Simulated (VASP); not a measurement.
Below: the electronic bands of ZrS2, space group P-3m1.

Method: PBE; plane waves and PAW (Zr_sv_GW, S_GW) (VASP 6.6.1). Run with PAW datasets (Zr_sv_GW, S_GW), PAW release PBE 64, 6×6×4 k-mesh, ENCUT 370 eV, ISMEAR 0, SIGMA 0.01 eV.

The highest empty bands on the path are converged less tightly, to about 0.1 eV. Electronic bands along the path, in eV, zero at the valence-band top; v1 is the highest filled band, c1 the lowest empty one:

```
          point     v4     v3     v2     v1    c1    c2    c3    c4
              Γ  -2.81  -0.11  -0.11  -0.01  1.54  1.54  2.21  4.81
0.45 of the way  -2.57  -2.35  -0.98  -0.40  1.39  2.57  2.81  4.80
              M  -2.61  -2.53  -1.97  -1.27  0.98  3.33  3.68  5.72
0.45 of the way  -2.48  -2.25  -2.15  -1.67  1.68  3.23  3.41  5.08
              K  -3.49  -2.18  -2.18  -1.51  2.25  3.18  3.18  4.97
0.45 of the way  -3.19  -2.35  -1.90  -0.76  1.81  2.47  3.45  4.36
              Γ  -2.81  -0.11  -0.11  -0.01  1.54  1.54  2.21  4.81
0.45 of the way  -2.79  -0.79  -0.18  -0.18  1.52  1.52  2.47  4.98
              A  -2.77  -1.96  -0.27  -0.27  1.50  1.50  2.64  5.24
0.55 of the way  -2.57  -2.18  -1.05  -0.87  1.20  2.85  3.28  4.60
              L  -2.70  -2.43  -0.96  -0.82  0.77  3.32  3.67  5.16
0.45 of the way  -2.55  -2.40  -1.72  -1.12  1.38  3.22  3.36  4.91
              H  -3.13  -2.14  -1.90  -1.90  2.36  2.80  2.80  5.65
0.55 of the way  -2.59  -1.87  -1.63  -0.83  1.99  2.03  3.49  4.55
              A  -2.77  -1.96  -0.27  -0.27  1.50  1.50  2.64  5.24
      jump to L  -2.70  -2.43  -0.96  -0.82  0.77  3.32  3.67  5.16
0.45 of the way  -2.64  -2.40  -1.29  -1.09  0.89  3.32  3.67  5.38
              M  -2.61  -2.53  -1.97  -1.27  0.98  3.33  3.68  5.72
      jump to K  -3.49  -2.18  -2.18  -1.51  2.25  3.18  3.18  4.97
0.45 of the way  -3.41  -2.06  -2.06  -1.75  2.30  3.00  3.00  5.25
              H  -3.13  -2.14  -1.90  -1.90  2.36  2.80  2.80  5.65
```

Of the projections kept (Zr, S), the largest for each band there; the rest of the weight can lie on other orbitals:

```
point      v4      v3      v2      v1       c1       c2       c3       c4
    Γ  S 0.63  S 0.97  S 0.97  S 0.98  Zr 0.92  Zr 0.92  Zr 0.81  Zr 0.53
    M  S 0.70  S 0.66  S 0.94  S 0.94  Zr 0.68  Zr 0.99  Zr 0.92  Zr 0.62
    K  S 0.75  S 0.80  S 0.80  S 0.92  Zr 0.91  Zr 0.71  Zr 0.71  Zr 0.76
    Γ  S 0.63  S 0.97  S 0.97  S 0.98  Zr 0.92  Zr 0.92  Zr 0.81  Zr 0.53
    A  S 0.62  S 0.98  S 0.97  S 0.97  Zr 0.92  Zr 0.92  Zr 0.71  Zr 0.53
    L  S 0.68  S 0.73  S 0.94  S 0.95  Zr 0.77  Zr 0.99  Zr 0.93  Zr 0.65
```

The electronic bands as a text plot (rows in eV, shown from -4.6 to 4.3 only):

```
    4.2 |                            +
    3.8 |       ++                        ++             ++++
    3.4 |     ++++++  ++++            +++++++    +++++   ++++
    3.0 |    +++   +++++  ++         + ++    ++ +     +      +++
    2.7 |   ++          ++  +    ++++ +        ++      ++       +
    2.3 |+++        ++++  ++ ++++    +        +++++          ++++
    1.9 | ++       +    +++++       +        +   ++++++
    1.5 |++++     +          +++++++++                +++
    1.2 |    +++++                    ++    +               +
    0.8 |                               ++++             +++
    0.4 |
    0.0 |***                ****
   -0.3 |** *             ** * ******                  **
   -0.7 | ** *           *  *   *   ** *  **       ** *
   -1.1 |  ****         *  *         ********     *  **  ***
   -1.5 |     **** *****  * *    *  *       **   *  ***   * **
   -1.8 |      ****      * *      ** *       ********* **  ** ***
   -2.2 |   *     *********           ****    *****          ** *
   -2.6 |  *********    *  **      ***********   * ***** ****
   -2.9 |*** **** *    ** ********** **       ***    * **  **
   -3.3 |   ***    ********       ***  *  ***      ** *****  ****
   -3.7 |    *      ***** *          ** **   *********       ****
   -4.1 |   * *    *       **   **     **    *
   -4.4 |***   ****          ***         ****            ****
         Γ      M    K        Γ   A       L    H       A|L M|K  H
```

Read off the main features.

The path shows an indirect gap of 0.77 eV (valence top between K and Γ, conduction bottom at L). The least direct gap is 1.54 eV. The 24 valence electrons fill 12 bands exactly, which allows a gap.

Cost of the run (VASP, SCF and bands, PBE, ZrS2, 3 atoms, k-mesh 6×6×4, cutoff 370 eV): 16 s of wall time on 8 MPI ranks of Intel Xeon Platinum 8488C (Sapphire Rapids), shared host.

[Lines on the potential files, build, host, timing and source positions are cut from VASP's logs without a mark.]

[Logs are printed without paths, hosts, clocks, repeated set-up lines and the standing remarks that a program may print on its own settings, such as how far it seeks lower states.]

[Hosts, paths, dates, database ids (printed as entryN), source tags and the programs' standing remarks are cut or masked in the printed files.]

[Pressures printed for these runs are not shown converged in the cutoff: they can be off by several GPa and have the wrong sign.]

[In band tables of VASP the shares of atoms and orbitals are scaled to a sum of 1 inside the atoms' spheres.]
